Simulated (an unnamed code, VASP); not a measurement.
# Cross-check of Mg2Si between VASP and the unnamed code

Aim: how closely do two programs agree when they are given the same cell, functional and k mesh? The cell comes out of the VASP series on this material, whose earlier steps may have relaxed, scaled or displaced it; both programs get it as it stands.

Calculated with the unnamed code; plane waves, with VASP 6.6.1 beside it; relaxation of cell and atoms at LDA.

## 1. The starting structure

Symmetry: Fm-3m, No. 225, cubic system. Conventional cell: a = 6.250 Å, b = 6.250 Å, c = 6.250 Å, α = 90.00°, β = 90.00°, γ = 90.00°. Nearest to Si lie 8 Mg at 2.71 Å. Nearest to Mg lie 4 Si at 2.71 Å. Farther neighbours are not listed.

Structure file:

```xyz
3
Lattice="0.0000 3.1250 3.1250 3.1250 0.0000 3.1250 3.1250 3.1250 0.0000" Properties=species:S:1:pos:R:3 pbc="T T T"
Si    0.0000    0.0000    0.0000
Mg    4.6875    4.6875    4.6875
Mg    1.5625    1.5625    1.5625
```

## 2. VASP: relaxation of cell and atoms, LDA

The relaxed volume is the usual yardstick between codes: its relative difference is about their pressure difference at one cell divided by the bulk modulus.

Lines of VASP's logs that name or quote its potential files are left out.

The input, INCAR:

```
SYSTEM = Mg2Si
PREC = Accurate
ENCUT = 450
EDIFF = 1E-06
NELM = 100
ISMEAR = 1
SIGMA = 0.15
LREAL = .FALSE.
ALGO = Normal
GGA = CA
NBANDS = 10
LORBIT = 11
LWAVE = .FALSE.
LCHARG = .FALSE.
KPAR = 4
IBRION = 2
NSW = 50
ISIF = 3
EDIFFG = -0.006
```

The input, POSCAR:

```
Mg2Si
1.0
    0.0000000000      3.1250175921      3.1250175921
    3.1250175921      0.0000000000      3.1250175921
    3.1250175921      3.1250175921      0.0000000000
Si Mg
1 2
Direct
    0.0000000000      0.0000000000      0.0000000000
    0.7500000000      0.7500000000      0.7500000000
    0.2500000000      0.2500000000      0.2500000000
```

The input, KPOINTS:

```
Automatic mesh
0
Gamma
10 10 10
0 0 0
```

Potentials, in the order of the species: Si and Mg (LDA family, release 64).

Run with:

```console
mpirun -np 4 vasp_std
```

Numbers of over 12 decimals in the logs are rounded to 6 here.

Output:

```text
[banner, memory and clock lines left out]
running    4 mpi-ranks, on    1 nodes
 distrk:  each k-point on    1 cores,    4 groups
 distr:  one band on    1 cores,    1 groups

 POSCAR found type information on POSCAR SiMg
 POSCAR found :  2 types and       3 ions
 LDA part: xc-table for (Slater(with rela. corr.)+CA(PZ))
 , standard interpolation
 POSCAR, INCAR and KPOINTS ok, starting setup
 FFT: planning ... GRIDC
 FFT: planning ... GRID_SOFT
 FFT: planning ... GRID
 WAVECAR not read
 entering main loop
       N       E                     dE             d eps       ncg     rms          rms(c)
DAV:   1     0.252738618422E+01    0.25274E+01   -0.25273E+03   940   0.509E+02
DAV:   2    -0.102485684549E+02   -0.12776E+02   -0.11998E+02  1326   0.647E+01
DAV:   3    -0.107447782698E+02   -0.49621E+00   -0.49424E+00  1194   0.104E+01
DAV:   4    -0.107484918174E+02   -0.37135E-02   -0.37131E-02  1174   0.110E+00
DAV:   5    -0.107485265244E+02   -0.34707E-04   -0.34706E-04  1144   0.103E-01    0.367E+00
DAV:   6    -0.102162354305E+02    0.53229E+00   -0.11429E+00  1046   0.383E+00    0.197E+00
DAV:   7    -0.101372025424E+02    0.79033E-01   -0.37355E-01  1140   0.233E+00    0.964E-01
DAV:   8    -0.101326955030E+02    0.45070E-02   -0.14781E-02  1038   0.660E-01    0.194E-01
DAV:   9    -0.101324945490E+02    0.20095E-03   -0.90629E-04  1060   0.135E-01    0.983E-02
DAV:  10    -0.101325067011E+02   -0.12152E-04   -0.73066E-05  1192   0.444E-02    0.589E-02
DAV:  11    -0.101325037078E+02    0.29933E-05   -0.79699E-06  1044   0.120E-02    0.122E-02
DAV:  12    -0.101325035810E+02    0.12680E-06   -0.13646E-06   604   0.512E-03
   1 F= -.10132504E+02 E0= -.10132678E+02  d E =-.101325E+02
 curvature:   0.00 expect dE= 0.000E+00 dE for cont linesearch  0.000E+00
 trial: gam= 0.00000 g(F)=  0.971E-50 g(S)=  0.378E-06 ort = 0.000E+00 (trialstep = 0.100E+01)
 search vector abs. value=  0.378E-06
 reached required accuracy - stopping structural energy minimisation
```

Parts of OUTCAR (step 2):

```text
ion  position               nearest neighbor table
   1  0.000  0.000  0.000-   2 2.71   2 2.71   2 2.71   3 2.71   3 2.71   3 2.71   3 2.71   2 2.71

  LATTYP: Found a face centered cubic cell.
 ALAT       =     6.2500351842

 Subroutine GETGRP returns: Found 48 space group operations
 (whereof 48 operations were pure point group operations)

The static configuration has the point symmetry O_h .

 Found     47 irreducible k-points:

   k-points           NKPTS =     47   k-points in BZ     NKDIM =     47   number of bands    NBANDS=     10

   dimension x,y,z NGX =    32 NGY =   32 NGZ =   32
   dimension x,y,z NGXF=    64 NGYF=   64 NGZF=   64

   ENCUT  =  450.0 eV  33.07 Ry    5.75 a.u.   7.64  7.64  7.64*2*pi/ulx,y,z

   NELECT =       8.0000    total number of electrons

 k-points in reciprocal lattice and weights: Automatic mesh
   0.00000000  0.00000000  0.00000000       0.001
   0.10000000  0.00000000  0.00000000       0.008
   0.20000000  0.00000000  0.00000000       0.008
   0.30000000  0.00000000  0.00000000       0.008
   0.40000000  0.00000000  0.00000000       0.008
   0.50000000  0.00000000  0.00000000       0.004
   0.10000000  0.10000000  0.00000000       0.006
   0.20000000  0.10000000  0.00000000       0.024
   0.30000000  0.10000000  0.00000000       0.024
[...]
-0.30000000  0.40000000  0.20000000       0.024
  -0.30000000  0.50000000  0.20000000       0.012

 average (electrostatic) potential at core
       1 -86.2382       2 -37.8856       3 -37.8856

 E-fermi :   3.8382

 k-point     1 :       0.0000    0.0000    0.0000
  band No.  band energies     occupation
      1      -5.5436      2.00000
      2       3.7874      1.53868
      3       3.7874      1.53868
      4       3.7874      1.53868
      5       5.8221     -0.00000
      6       6.3607     -0.00000
      7       6.3607     -0.00000
      8       6.3607     -0.00000
      9       9.4804      0.00000
    ...

 k-point     2 :       0.1000    0.0000    0.0000
  band No.  band energies     occupation
      1      -5.4492      2.00000
      2       2.9432      2.00000
      3       3.6781      2.06156
      4       3.6781      2.06156
      5       5.9699     -0.00000
      6       6.5569     -0.00000
      7       6.5569     -0.00000
      8       6.8848      0.00000
      9       9.0151      0.00000
    ...

 k-point     3 :       0.2000    0.0000    0.0000
  band No.  band energies     occupation
      1      -5.1740      2.00000
      2       1.5810      2.00000
      3       3.4523      2.00166
      4       3.4523      2.00166
      5       5.6757     -0.00000
      6       6.8381     -0.00000
      7       6.8381     -0.00000
      8       8.1768      0.00000
      9       8.6864      0.00000
    ...

  Total        0.0027978      0.0027978      0.0027978      0.0000000      0.0000000     -0.0000000
  in kB        0.0734416      0.0734416      0.0734416      0.0000000      0.0000000     -0.0000000
  external PRESSURE =       0.0734416 kB  Pullay stress =       0.0000000 kB

  energy-cutoff  :      450.00
  volume of cell :       61.04
      direct lattice vectors                 reciprocal lattice vectors
     0.000000000  3.125017592  3.125017592    -0.159999099  0.159999099  0.159999099
     3.125017592  0.000000000  3.125017592     0.159999099 -0.159999099  0.159999099
     3.125017592  3.125017592  0.000000000     0.159999099  0.159999099 -0.159999099

 POSITION                                       TOTAL-FORCE (eV/Angst)
 -----------------------------------------------------------------------------------
      0.00000      0.00000      0.00000        -0.000000     -0.000000     -0.000000
      4.68753      4.68753      4.68753        -0.000000     -0.000000      0.000000
      1.56251      1.56251      1.56251         0.000000      0.000000      0.000000
 -----------------------------------------------------------------------------------
    total drift:                                0.000000      0.000000      0.000000

  FREE ENERGIE OF THE ION-ELECTRON SYSTEM (eV)
  ---------------------------------------------------
  free  energy   TOTEN  =       -10.1325035810 eV

  energy  without entropy=      -10.1330270513  energy(sigma->0) =      -10.13267807

 reached required accuracy - stopping structural energy minimisation

 total charge
# of ion       s       p       d       tot
------------------------------------------
    1        0.764   0.980   0.000   1.745
    2        0.192   0.157   0.027   0.376
    3        0.192   0.157   0.027   0.376
--------------------------------------------------
tot          1.149   1.294   0.053   2.496

[... 3 further parts left out ...]
```

CONTCAR:

```
Mg2Si
   1.00000000000000
     0.0000000000000000    3.1250175920999999    3.1250175920999999
     3.1250175920999999    0.0000000000000000    3.1250175920999999
     3.1250175920999999    3.1250175920999999    0.0000000000000000
  Si              Mg
     1     2
Direct
     0.0000000000000000    0.0000000000000000    0.0000000000000000
     0.7500000000000000    0.7500000000000000    0.7500000000000000
     0.2500000000000000    0.2500000000000000    0.2500000000000000
```

The gap is under twice the smearing width, so the edge states are partly filled and the run can't tell a small gap from a semimetal. Methfessel-Paxton smearing is not meant for a cell with a gap.

## 3. The unnamed code: relaxation of cell and atoms, LDA

The unnamed code runs on its default PAW (the set named soft_2) files.

The same cell, functional (in two slightly different forms), mesh and smearing now go to the unnamed code, which takes its cutoff from its data sets.

The input, input.yaml:

```yaml
crystal:
  lattice:
    - [0.0, 3.1250175921, 3.1250175921]
    - [3.1250175921, 0.0, 3.1250175921]
    - [3.1250175921, 3.1250175921, 0.0]
  atoms:
    - { symbol: Si, position: [0.0, 0.0, 0.0] }
    - { symbol: Mg, position: [0.75, 0.75, 0.75] }
    - { symbol: Mg, position: [0.25, 0.25, 0.25] }
hamiltonian:
  xc: lda
  pseudopotentials: { kind: paw }
kpoints:
  mp_grid: { grid: [10, 10, 10] }
scf:
  occupations: { method: methfessel_paxton, width: 0.15 }
relax:
  f_tol: 0.01
  max_steps: 60
  cell: { stress_tol: 0.05 }
output:
  forces: true
  stress: true
  write_density: true
  write_potential: true
  elf: true
  volumetric_format: npy
```

Run with:

```console
dft run input.yaml --threads 4 --pin off --max-ram 9216MiB --backend cpu --events-out ev --progress --plain --runs-dir out
```

Output:

```text
Engine: dft, aarch64-unknown-linux-gnu
Pseudopotentials: kind: paw
Pseudopotential: Si, paw, valence charge 4, recommended cutoff 420 eV (normal), Si.paw
Pseudopotential: Mg, paw, valence charge 10, recommended cutoff 420 eV (normal), Mg.paw
Functional definition: SPW92
  exchange = slater_x
  correlation = pw_c
Crystal: 3 atoms, lattice volume = 61.036 Å³
Basis set: ecut = 420 eV, 1243 PW (Γ)
Bands: 16, of which v1, the nominal top of the filled ones, is band 12 counted from 1 (11 counted from 0)
Symmetry: 48 space group operations
Space group: Fm-3m (ITA 225), of the structure as read, at distance tolerance 3.9e-5 Å
k-points: 47 of 1000
Non-local potential: Si, projectors of the file, l = 0: 2, l = 1: 2, l = 2: 2
Non-local potential: Mg, projectors of the file, l = 0: 3, l = 1: 2, l = 2: 1
PAW form: soft (Blöchl's): semilocal exchange-correlation on the pseudo side does not see the compensation charge
PAW frozen core: Si, regenerated for the run's functional, and the local potential with it (the file was generated under x = pbe(κ = 0.804, μ = 0.219515), c = pbe(β = 0.066725))
PAW frozen core: Mg, regenerated for the run's functional, and the local potential with it (the file was generated under x = pbe(κ = 0.804, μ = 0.219515), c = pbe(β = 0.066725))
PAW one-centre angular grid: Si, 110 points (default); XC on 64 Gauss nodes
PAW one-centre angular grid: Mg, 110 points (default); XC on 64 Gauss nodes
Initial density: superposition of atomic densities (neutral atoms: chi_scale 0, normalization atom), corrected by the library's trained network
Initial wavefunctions: pseudopotential atomic-orbital guess
Functional: x = slater, c = lda
SCF iter   1: F=—  HF=-4412.390687 eV  |F-HF|=—  |Δ(HF+E_count)|=         —  Δρ=7.50e-3  dr2=4.31e-2  ethr=1.77e-3  ⟨swp⟩=5.1  Hψ=3637  notcnv=0
preconditioner: auto → none  [insulator: Δε(μ)=0.224 eV  Ē_g=7.139 eV  σ=0.150 eV  W_gap=0.72  n_scr=14 (ndim 8)  ℏωp=13.4 eV  f_vac=0.009  D(μ)=0.13/eV (n_scr^D=0)  ε∞_Penn≈4.5]
SCF iter   2: F=—  HF=-4412.372501 eV  |F-HF|=—  |Δ(HF+E_count)|=   1.82e-2  S|Δr|=    0.00e0  Δρ=2.78e-3  dr2=2.69e-3  ethr=1.80e-4  ⟨swp⟩=1.9  Hψ=1223  notcnv=0
SCF iter   3: F=—  HF=-4412.371439 eV  |F-HF|=—  |Δ(HF+E_count)|=   1.06e-3  S|Δr|=    0.00e0  Δρ=7.42e-4  dr2=3.19e-4  ethr=1.12e-5  ⟨swp⟩=2.0  Hψ=1125  notcnv=0
SCF iter   4: F=—  HF=-4412.371394 eV  |F-HF|=—  |Δ(HF+E_count)|=   4.49e-5  S|Δr|=    0.00e0  Δρ=1.25e-4  dr2=7.74e-6  ethr=1.33e-6  ⟨swp⟩=1.3  Hψ=767  notcnv=0
SCF iter   5: F=—  HF=-4412.371395 eV  |F-HF|=—  |Δ(HF+E_count)|=   1.29e-6  S|Δr|=    0.00e0  Δρ=2.09e-5  dr2=3.81e-7  ethr=3.22e-8  ⟨swp⟩=2.9  Hψ=1200  notcnv=0
SCF iter   6: F=-4412.371395 eV  HF=-4412.371395 eV  |F-HF|=6.43e-8  |Δ(HF+E_count)|=   8.08e-8  S|Δr|=    0.00e0  Δρ=7.73e-6  dr2=8.08e-8  ethr=4.17e-10  ⟨swp⟩=8.2  Hψ=4659  notcnv=0
SCF 1 converged in 6 iterations: F = -4412.371395 eV  dr2 = 8.08e-8
  greatest PAW one-centre occupation: 1.000 electrons in one spin orbital (limit 2), on the Mg atom at site 2 (counted from 0), in its partial waves of l = 1
relax step   1: F+E_penalty+E_count = -4412.37139488 eV  Δ(F+E_penalty+E_count) = +0.000e0 eV  max|allowed force component| = 1.311e-17 eV/Å  Δτ_max = 0.0000 Å  P = +0.288 GPa  Ω = 61.036 Å³  (6 SCF iters, dr2 threshold 1.00e-7 eV, accepted)
[...]
relax step   2: F+E_penalty+E_count = -4412.37161695 eV  Δ(F+E_penalty+E_count) = -2.221e-4 eV  max|allowed force component| = 7.633e-17 eV/Å  Δτ_max = 0.0000 Å  P = -0.038 GPa  Ω = 61.371 Å³  energy of the carried Pulay correction = -3.722e-5 eV  (4 SCF iters, dr2 threshold 2.07e-7 eV, accepted)
[...]
relax step   3: F+E_penalty+E_count = -4412.37165032 eV  Δ(F+E_penalty+E_count) = -3.337e-5 eV  max|allowed force component| = 7.710e-17 eV/Å  Δτ_max = 0.0000 Å  P = -0.038 GPa  Ω = 61.371 Å³  stress off target by 3.77e-2 GPa  SCF on the basis re-selected at this cell (its energy is not comparable with the rows above)  (4 SCF iters)
basis re-selected at this cell: Δ(F+E_penalty+E_count) = -3.337e-5 eV, ΔP = +0.001 GPa vs the last step (what re-selecting the basis moved, of the pressure what is left beyond the Pulay correction that the steps carried, after the strain that the cell walked since its last selection, with what the two solves' SCF thresholds leave and, on support functions, any second-order correction that the steps lacked; it is no m [...]
SCF converged after 4 iterations
Stability not checked: this state was not tested for a lower state beside it, because cold or Methfessel-Paxton smearing, or corrected tetrahedra, fill the levels in a way that the test cannot read (fill_not_monotonic; see scf.lower_state_search)
Free energy (F): -4412.371650 eV
Harris-Foulkes:  -4412.371650 eV  (|F-HF|=1.18e-11)
Internal energy: -4412.372198 eV  (E = F + TS)
E sigma→0 (E₀):  -4412.371787 eV
Entropy (-TS):   0.000548 eV (0.183 meV/atom)
Fermi energy:    6.132525 eV
Step filling:    the computed levels leave a gap of 0.1150 eV = 0.8 smearing widths at the electron count; against every level under it full and every level over it empty, smearing changes F+E_penalty+E_count by +0.249 meV and its σ→0 estimate by +0.112 meV
--- Per-component energies (eV) ---
  E_band       = -696.440379
  E_kinetic    = 192.635284
  E_local      = -3367.817016  (includes V_loc(G=0)·N_el)
  E_nonlocal   = 219.991626
  E_hartree    = 1220.345021
  E_xc         = -112.527571
  E_vxc        = -122.165864  (∫ρ·V_xc dr)
  E_paw        = -1028.491106  (= ΣΔE_a)
  E_vpaw       = -59.774536  (= ΣTr[D̂ρ^β])
  E_aug_tail   = 0.000015  (compensation charges beyond the density's cutoff)
  E_ewald      = -1536.893740
  E_core_change = 0.385289  (= ΣΔE_core)
  E_smearing   = 0.000548  (= −TS)
  E_closure    = -0.000000  (closes the sum)
  Σ components = -4412.371650   (vs F -4412.371650, Δ=0.00e0)
--- Forces (eV/Å), atoms counted from 1 ---
  atom   1  Si    -0.00000000     0.00000000    -0.00000000
  atom   2  Mg    -0.00000000    -0.00000000    -0.00000000
  atom   3  Mg     0.00000000     0.00000000     0.00000000
  max |Σ_I F_I| component: 2.31e-17 eV/Å
--- Stress (GPa, compression-positive) ---
       -0.037696       0.000000       0.000000
        0.000000      -0.037696      -0.000000
        0.000000      -0.000000      -0.037696
  P = ⅓ Tr σ = -0.0377 GPa (-0.377 kbar)
--- Band table (eV; the first three rows and the last of 47) ---
  k-point 0: bands = [... 8 lower, -3.2313, 6.0796, 6.0796, 6.0796, 8.0646, 8.6485, 8.6485, 8.6485]
  k-point 1: bands = [... 8 lower, -3.1370, 5.2351, 5.9712, 5.9712, 8.2320, 8.8435, 8.8435, 9.1507]
  k-point 2: bands = [... 8 lower, -2.8624, 3.8785, 5.7468, 5.7468, 7.9409, 9.1242, 9.1242, 10.4326]
  k-point 46: bands = [... 8 lower, -1.0822, 2.0637, 2.7275, 3.3721, 8.2762, 8.7804, 10.5693, 10.6498]
--- Relaxed structure (2 steps of the walk, 2 accepted, 1 SCFs on fresh bases) ---
  F+E_penalty+E_count = -4412.37165032 eV   max|allowed force component| = 7.710e-17 eV/Å   (the final SCF, on the basis selected at the relaxed cell)
  cell:  # Å, volume = 61.3713 Å³
    - [0, 3.130726, 3.130726]
    - [3.130726, 0, 3.130726]
    - [3.130726, 3.130726, 0]
  atoms:
    - { symbol: Si, position: [0, 0, 0] }
    - { symbol: Mg, position: [0.750000, 0.750000, 0.750000] }
    - { symbol: Mg, position: [0.25, 0.25, 0.25] }
```

Wall time 2.2 s (4 threads of Arm Neoverse V1, shared host); peak memory 0.36 GiB.

## 4. Side by side

Known differences besides the PAW data sets themselves: the two LDA forms differ slightly; both relaxations stop at a tolerance, which leaves soft axes loose, and VASP keeps its plane-wave basis; the data sets hold 24 valence electrons in the unnamed code (default PAW (the set named soft_2) files) and 8 in VASP; the cutoff is 420 eV in the unnamed code and 450 eV in VASP; the unnamed code makes its cores anew for this functional, VASP keeps those of its LDA data sets; the unnamed code adds a Pulay correction to the stress that steers its cell, VASP none. Total energies have different zeros and are not compared.

Compared:

| quantity | unnamed code | VASP | difference |
| --- | --- | --- | --- |
| volume (Å³) | 61.37 | 61.04 | +0.55 % |
| edge a after relaxation, in the typed setting (Å) | 4.428 | 4.419 | +0.18 % |

The walks stopped with -0.04 GPa left in the unnamed code and 0.01 GPa in VASP; each walk ends within a tolerance, so the volume difference is uncertain by about these residues over the bulk modulus, most in soft cells.

## 5. Results

| Quantity | Value |
| --- | --- |
| difference in volume (relaxation of cell and atoms, LDA) | 0.55 % |

In words: The difference in volume is 0.55 % (relaxation of cell and atoms, LDA), within the 1.2 % picked in this series as the mark of a large difference, as far as the stopping tolerances let one tell. How closely two codes agree says nothing of how well the functional describes the real material.

[Lines on the potential files, build, host, timing and source positions are cut from VASP's logs without a mark.]

[Logs are printed without paths, hosts, clocks, repeated set-up lines and the standing remarks that a program may print on its own settings, such as how far it seeks lower states.]

[Hosts, paths, dates, database ids (printed as entryN), source tags and the programs' standing remarks are cut or masked in the printed files.]
